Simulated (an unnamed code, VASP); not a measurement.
**TiSe2 in two plane-wave programs**

Wanted: the spread between two codes on one cell, functional and k mesh. Of the first pair: The structure shown is the start of the unnamed-code relaxation below; VASP solves that cell, so the two are compared at the walk's first step.

Main program and level: unnamed code; plane waves, with VASP 6.6.1 beside it; PBE.

## Step 1: Starting point

The cell holds 3 atoms: 2 Se and 1 Ti. Cell: a = 3.674 Å, b = 3.674 Å, c = 29.820 Å, α = 90.0°, β = 90.0°, γ = 60.0°. Vacuum lies along c. The height across the vacuum is the one that the program set for its solve, not the one typed.

## Step 2: unnamed code: relaxation, PBE

The unnamed code runs on its default PAW (the set named soft_2) files.

The two programs are compared at the cell with which this relaxation starts, whose forces are those of its first step.

Contents of input.yaml:

```yaml
crystal:
  lattice:
    - [3.67440297, 0.0, 0.0]
    - [1.83734169, 3.18204537, 0.0]
    - [0.0, 0.0, 18.80506101]
  atoms:
    - { symbol: Se, position: [0.33278501, 0.33278501, 0.58002512] }
    - { symbol: Se, position: [0.66604039, 0.66604039, 0.41997488] }
    - { symbol: Ti, position: [0.0, 0.0, 0.50009114] }
  periodic: [true, true, false]
kpoints:
  mp_grid: { grid: [8, 8, 1] }
scf:
  occupations: { method: fermi_dirac, width: 0.05 }
hamiltonian:
  xc: pbe
  pseudopotentials: { kind: paw }
output:
  forces: true
  stress: true
relax:
  f_tol: 0.02
  max_steps: 50
  cell: {}
```

Run with:

```
$ dft run input.yaml --threads 4 --pin off --max-ram 8192MiB --backend cpu --events-out ev --progress --plain --runs-dir out
```

Numbers of over 12 decimals in the logs are rounded to 6 here.

Log:

```text
Warning: crystal.periodic: the lattice vector that does not repeat stood 0.000° off the slab's normal, 18.805 Å along it as the deck builds it. The run solves the slab on a vector along the normal, 29.820 Å long, with every atom where it was (on the deck's vector they left 15.80 Å outside them, and the widest stretch free of ions among them is 1.51 Å). A fractional position that the run reports is one of the run's ce [...]
crystal.periodic: the lattice vector that does not repeat stood 0.000° off the slab's normal, 18.805 Å along it as the deck builds it. The run solves the slab on a vector along the normal, 29.820 Å long, with every atom where it was (on the deck's vector they left 15.80 Å outside them, and the widest stretch free of ions among them is 1.51 Å). A fractional position that the run reports is one of the run's cell, which [...]
Engine: dft, x86_64-unknown-linux-gnu
Pseudopotentials: kind: paw
Pseudopotential: Se, paw, valence charge 16, recommended cutoff 420 eV (normal), Se.paw
Pseudopotential: Ti, paw, valence charge 12, recommended cutoff 420 eV (normal), Ti.paw
Functional definition: PBE
  parameter kappa = 0.804
  parameter beta = 0.066725
  exchange = pbe_x(kappa = kappa, mu = beta*pi^2/3)
  correlation = pbe_c(beta = beta)
Crystal: 3 atoms, lattice volume = 348.653 Å³
Basis set: ecut = 420 eV, 6795 PW (Γ), exchange–correlation on 50×50×400 points (8 copies of the dense FFT grid, shifted against one another)
Bands: 27, of which v1, the nominal top of the filled ones, is band 22 counted from 1 (21 counted from 0)
Symmetry: 2 space group operations
Space group: Cm (ITA 8), of the structure as read, at distance tolerance 7.0e-5 Å
k-points: 21 of 64 (time reversal used)
Non-local potential: Se, projectors of the file, l = 0: 2, l = 1: 2, l = 2: 3, l = 3: 1
Non-local potential: Ti, projectors of the file, l = 0: 3, l = 1: 2, l = 2: 3, l = 3: 1
PAW form: soft (Blöchl's): semilocal exchange-correlation on the pseudo side does not see the compensation charge
PAW one-centre angular grid: Se, 590 points (default); XC on 64 Gauss nodes
PAW one-centre angular grid: Ti, 590 points (default); XC on 64 Gauss nodes
Initial density: superposition of atomic densities (neutral atoms: chi_scale 0, normalization atom), corrected by the library's trained network
Initial wavefunctions: pseudopotential atomic-orbital guess
Functional: x = pbe(κ = 0.804, μ = 0.219515), c = pbe(β = 0.066725)
SCF iter   1: F=—  HF=-13441.121834 eV  |F-HF|=—  |Δ(HF+E_count)|=         —  Δρ=1.05e-3  dr2=4.84e-3  ethr=1.77e-3  ⟨swp⟩=11.5  Hψ=3217  notcnv=0
preconditioner: auto → LDOS  [insulator: Δε(μ)=0.575 eV  Ē_g=6.718 eV  σ=0.050 eV  W_gap=0.67  n_scr=18 (ndim 8)  ℏωp=8.0 eV  f_vac=0.775  D(μ)=0.97/eV (n_scr^D=6)  ε∞_Penn≈2.4  β→1.0]
[...]
SCF iter   6: F=-13441.188118 eV  HF=-13441.188118 eV  |F-HF|=3.48e-8  |Δ(HF+E_count)|=   6.90e-7  Δρ=2.60e-6  dr2=5.26e-8  ethr=6.82e-10  ⟨swp⟩=6.9  Hψ=2425  notcnv=0
SCF 3 converged in 6 iterations: F = -13441.188118 eV  dr2 = 5.26e-8
relax step   3: F+E_penalty+E_count = -13441.18811829 eV  Δ(F+E_penalty+E_count) = +3.080e-3 eV  max|allowed force component| = 2.740e-1 eV/Å  Δτ_max = 0.0243 Å  P = +0.654 N/m  Ω = 322.850 Å³  energy of the carried Pulay correction = +3.644e-4 eV  fix = [c, alpha, beta]  (6 SCF iters, dr2 threshold 3.00e-7 eV, rejected (line search))
[...]
relax step   4: F+E_penalty+E_count = -13441.19434849 eV  Δ(F+E_penalty+E_count) = -3.150e-3 eV  max|allowed force component| = 1.059e-2 eV/Å  Δτ_max = 0.0037 Å  P = -0.264 N/m  Ω = 325.432 Å³  energy of the carried Pulay correction = +3.266e-4 eV  fix = [c, alpha, beta]  reactions: c -0.000 N/m; alpha +0.000, beta +0.000 N/m/rad  (10 SCF iters, accepted)
[...]
relax step   5: F+E_penalty+E_count = -13441.19487149 eV  Δ(F+E_penalty+E_count) = -5.230e-4 eV  max|allowed force component| = 2.878e-3 eV/Å  Δτ_max = 0.0033 Å  P = -0.009 N/m  Ω = 323.569 Å³  energy of the carried Pulay correction = +3.538e-4 eV  fix = [c, alpha, beta]  reactions: c -0.000 N/m; alpha +0.000, beta +0.000 N/m/rad  (5 SCF iters, dr2 threshold 1.03e-7 eV, accepted)
[...]
relax step   6: F+E_penalty+E_count = -13441.19444447 eV  Δ(F+E_penalty+E_count) = +4.270e-4 eV  max|allowed force component| = 2.710e-3 eV/Å  Δτ_max = 0.0000 Å  P = -0.006 N/m  Ω = 323.569 Å³  fix = [c, alpha, beta]  reactions: c -0.000 N/m; alpha +0.000, beta +0.000 N/m/rad  stress off target by 6.13e-3 N/m on what of the cell is left free  SCF on the basis re-selected at this cell (its energy is not comparable with the rows above)  (7 SCF iters)
basis re-selected at this cell: Δ(F+E_penalty+E_count) = +4.270e-4 eV, ΔP = +0.003 N/m vs the last step (what re-selecting the basis moved, of the pressure what is left beyond the Pulay correction that the steps carried, after the strain that the cell walked since its last selection, with what the two solves' SCF thresholds leave and, on support functions, any second-order correction that the steps lacked; it is no measure of the basis error at this ecutwfc). The dense FFT grid was sized anew with the basis: this SCF ran on 24×24×200 points, the steps before it on 25×25×200, so part of this shift can come from that change (see relax.cell in the input reference). [rest of the remark cut]
SCF converged after 7 iterations
Free energy (F): -13441.194444 eV
Harris-Foulkes:  -13441.194444 eV  (|F-HF|=2.38e-10)
Internal energy: -13441.187448 eV  (E = F + TS)
E sigma→0 (E₀):  -13441.190946 eV
Entropy (-TS):   -0.006996 eV (-2.332 meV/atom)
Fermi energy:    -5.373129 eV
--- Per-component energies (eV) ---
  E_band       = -1578.301657
  E_kinetic    = 508.352988
  E_local      = -99917.417669  (includes V_loc(G=0)·N_el)
  E_nonlocal   = -1185.261773
  E_hartree    = 49532.819356
  E_xc         = -306.445832
  E_vxc        = -318.969849  (∫ρ·V_xc dr)
  E_paw        = -4868.805764  (= ΣΔE_a)
  E_vpaw       = 269.357111  (= ΣTr[D̂ρ^β])
  E_aug_tail   = -0.001095  (compensation charges beyond the density's cutoff)
  E_ewald      = 42795.572341
  E_smearing   = -0.006996  (= −TS)
  E_closure    = -0.000000  (closes the sum)
  Σ components = -13441.194444   (vs F -13441.194444, Δ=0.00e0)
--- Forces (eV/Å), atoms counted from 1 ---
  atom   1  Se     0.00008194     0.00004731    -0.00258659
  atom   2  Se     0.00017387     0.00010038     0.00270956
  atom   3  Ti    -0.00025580    -0.00014768    -0.00012400
  max |Σ_I F_I| component: 1.03e-6 eV/Å
--- 2D stress c σ (N/m, compression-positive) ---
       -0.005947       0.000107      -0.000000
        0.000107      -0.006070       0.000000
       -0.000000       0.000000      -0.000000
  P = ½ c Tr σ = -0.0060 N/m
--- Relaxed structure (5 steps of the walk, 4 accepted, 1 SCFs on fresh bases) ---
  F+E_penalty+E_count = -13441.19444447 eV   max|allowed force component| = 2.710e-3 eV/Å   (the final SCF, on the basis selected at the relaxed cell)
  cell:  # Å, volume = 323.5686 Å³
    - [3.539703, -8.874107653820025e-5, 0]
    - [1.769910, 3.065439, 0]
    - [0, 0, 29.819509]
  atoms:
    - { symbol: Se, position: [0.332938, 0.332938, 0.367263] }
    - { symbol: Se, position: [0.666267, 0.666267, 0.263405] }
    - { symbol: Ti, position: [-0.000380409, -0.000380409, 0.315334] }
```

Elapsed: 13 s, on 4 threads of Intel Xeon 6975P-C (Granite Rapids), shared host; peak memory 0.76 GiB.

In the SCF lines HF is the Harris–Foulkes energy and dr2 the Hartree energy of the density residual, in eV; the loop may stop once dr2 is under the threshold and the program's other checks hold. Hψ counts applications of the Hamiltonian.

## Step 3: VASP: single point, PBE, start cell, pair 1

The same cell, functional, mesh and smearing now go to VASP, with its own data sets.

Lines of VASP's logs that name or quote its potential files are left out.

Contents of INCAR:

```
SYSTEM = TiSe2
PREC = Accurate
ENCUT = 400
EDIFF = 1E-06
NELM = 120
ISMEAR = -1
SIGMA = 0.05
LREAL = .FALSE.
ALGO = Normal
GGA = PE
NBANDS = 18
LASPH = .TRUE.
LORBIT = 11
LWAVE = .FALSE.
LCHARG = .FALSE.
ISIF = 2
LDIPOL = .TRUE.
IDIPOL = 3
DIPOL = 0.5 0.5 0.315
LVHAR = .TRUE.
GGA_COMPAT = .FALSE.
NELMDL = -8
```

Contents of POSCAR:

```
TiSe2
1.0
    3.6744030000      0.0000000000      0.0000000000
    1.8373420000      3.1820450000      0.0000000000
    0.0000000000      0.0000000000     29.8195090000
Se Ti
2 1
Direct
    0.3327850040      0.3327850040      0.3657809389
    0.6660404585      0.6660404585      0.2648485258
    0.0000000000      0.0000000000      0.3153721948
```

Contents of KPOINTS:

```
Automatic mesh
0
Gamma
8 8 1
0 0 0
```

Potentials, in the order of the species: Se and Ti_sv (PBE family, release 64).

Run with:

```
$ mpirun -np 1 vasp_std
```

Log:

```text
[banner, memory and clock lines left out]
running    1 mpi-ranks, on    1 nodes
 distrk:  each k-point on    1 cores,    1 groups
 distr:  one band on    1 cores,    1 groups

 POSCAR found type information on POSCAR SeTi
 POSCAR found :  2 types and       3 ions
 LDA part: xc-table for (Slater+PW92), standard interpolation
 POSCAR, INCAR and KPOINTS ok, starting setup
 FFT: planning ... GRIDC
 FFT: planning ... GRID_SOFT
 FFT: planning ... GRID
 WAVECAR not read
 entering main loop
       N       E                     dE             d eps       ncg     rms          rms(c)
DAV:   1     0.150132509799E+03    0.15013E+03   -0.93794E+03   940   0.810E+02
DAV:   2     0.114124599263E+01   -0.14899E+03   -0.14645E+03  1002   0.221E+02
DAV:   3    -0.208010926898E+02   -0.21942E+02   -0.21881E+02  1336   0.765E+01
DAV:   4    -0.216774247343E+02   -0.87633E+00   -0.87432E+00  1076   0.146E+01
DAV:   5    -0.217455432303E+02   -0.68118E-01   -0.68098E-01  1184   0.307E+00
DAV:   6    -0.217461021532E+02   -0.55892E-03   -0.55890E-03  1092   0.356E-01
DAV:   7    -0.217461200157E+02   -0.17863E-04   -0.17862E-04  1176   0.523E-02
DAV:   8    -0.217461201546E+02   -0.13887E-06   -0.13894E-06  1090   0.559E-03    0.120E+01
DAV:   9    -0.200290527610E+02    0.17171E+01   -0.36927E+01   912   0.440E+01    0.139E+01
DAV:  10    -0.188518403856E+02    0.11772E+01   -0.38243E+01  1024   0.388E+01    0.598E+00
DAV:  11    -0.181332822799E+02    0.71856E+00   -0.37157E+00   800   0.153E+01    0.146E+00
DAV:  12    -0.181402747266E+02   -0.69924E-02   -0.12307E-01   972   0.257E+00    0.115E+00
DAV:  13    -0.181263273440E+02    0.13947E-01   -0.59705E-02   984   0.167E+00    0.331E-01
DAV:  14    -0.181261836731E+02    0.14367E-03   -0.24475E-03   906   0.437E-01    0.209E-01
[...]
DAV:  21    -0.181256847483E+02   -0.37891E-04   -0.21168E-06   806   0.505E-03    0.256E-03
DAV:  22    -0.181257129734E+02   -0.28225E-04   -0.73948E-07   722   0.361E-03    0.178E-03
DAV:  23    -0.181257283512E+02   -0.15378E-04   -0.13692E-06   738   0.574E-03    0.132E-03
DAV:  24    -0.181257361406E+02   -0.77894E-05   -0.22686E-07   640   0.216E-03    0.469E-04
DAV:  25    -0.181257423435E+02   -0.62030E-05   -0.25762E-07   618   0.146E-03    0.574E-04
DAV:  26    -0.181257437872E+02   -0.14436E-05   -0.25179E-08   564   0.610E-04    0.226E-04
DAV:  27    -0.181257456565E+02   -0.18693E-05   -0.58897E-08   568   0.549E-04    0.115E-04
DAV:  28    -0.181257460081E+02   -0.35162E-06   -0.38345E-09   490   0.296E-04
   1 F= -.18125746E+02 E0= -.18121778E+02  d E =-.793543E-02
```

Hardware: 1 MPI rank of AMD EPYC 7R43 (Zen 3), shared host.

(Part 1 of 2 ends here.)

[Lines on the potential files, build, host, timing and source positions are cut from VASP's logs without a mark.]

[Logs are printed without paths, hosts, clocks, repeated set-up lines and the standing remarks that a program may print on its own settings, such as how far it seeks lower states.]

[Hosts, paths, dates, database ids (printed as entryN), source tags and the programs' standing remarks are cut or masked in the printed files.]

[VASP runs that did not converge can be left out without a line of their own.]
